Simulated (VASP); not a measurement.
Input:

```
CELL_PARAMETERS angstrom
     -1.41553     1.41553     1.41553
      1.41553    -1.41553     1.41553
      1.41553     1.41553    -1.41553
ATOMIC_POSITIONS crystal
  Fe 0.00000 0.00000 0.00000
```
Starting moments (μB, in the order of the record's atoms Fe): 2.2.

All values below come from PBE GGA, VASP's PBE PAW potentials (set 64) (plane waves; VASP). Settings: 530 eV cut-off, 16×16×16 Γ-centred mesh, first-order Methfessel-Paxton smearing of 0.10 eV, potentials Fe.

Finite-difference elastic constants of metals are sensitive to mesh and smearing; shear constants can be off by tens of GPa.

Question: Give the elastic stiffness tensor with the ions relaxed (GPa, in the frame of the cell).

Answer: 
```csv
,xx,yy,zz,yz,xz,xy
xx,259,120,120,0.0,0.0,0.0
yy,120,259,120,0.0,0.0,0.0
zz,120,120,259,0.0,0.0,0.0
yz,0.0,0.0,0.0,101,0.0,0.0
xz,0.0,0.0,0.0,0.0,101,0.0
xy,0.0,0.0,0.0,0.0,0.0,101
```

Question: Predict the Hill bulk modulus, Hill shear modulus, Young's modulus, Poisson's ratio.

Answer: 
| Item | Value |
|---|---|
| Hill bulk modulus | 166 GPa |
| Hill shear modulus | 87.1 GPa |
| Young's modulus | 222 GPa |
| Poisson's ratio | 0.277 |

Measured: C11 243 GPa at 4 K (computed value off by +6.5 %), C12 138 GPa at 4 K (computed value off by -13.1 %), C44 122 GPa at 4 K (computed value off by -16.9 %), as given by Xianwei Sha et al., Physical Review B (2006), arXiv:cond-mat/0612308. The calculation is for a static lattice, while the measured C11, C12, C44 hold thermal and zero-point effects, which are part of the difference.

The compound is Fe in the bcc structure. It was relaxed first.
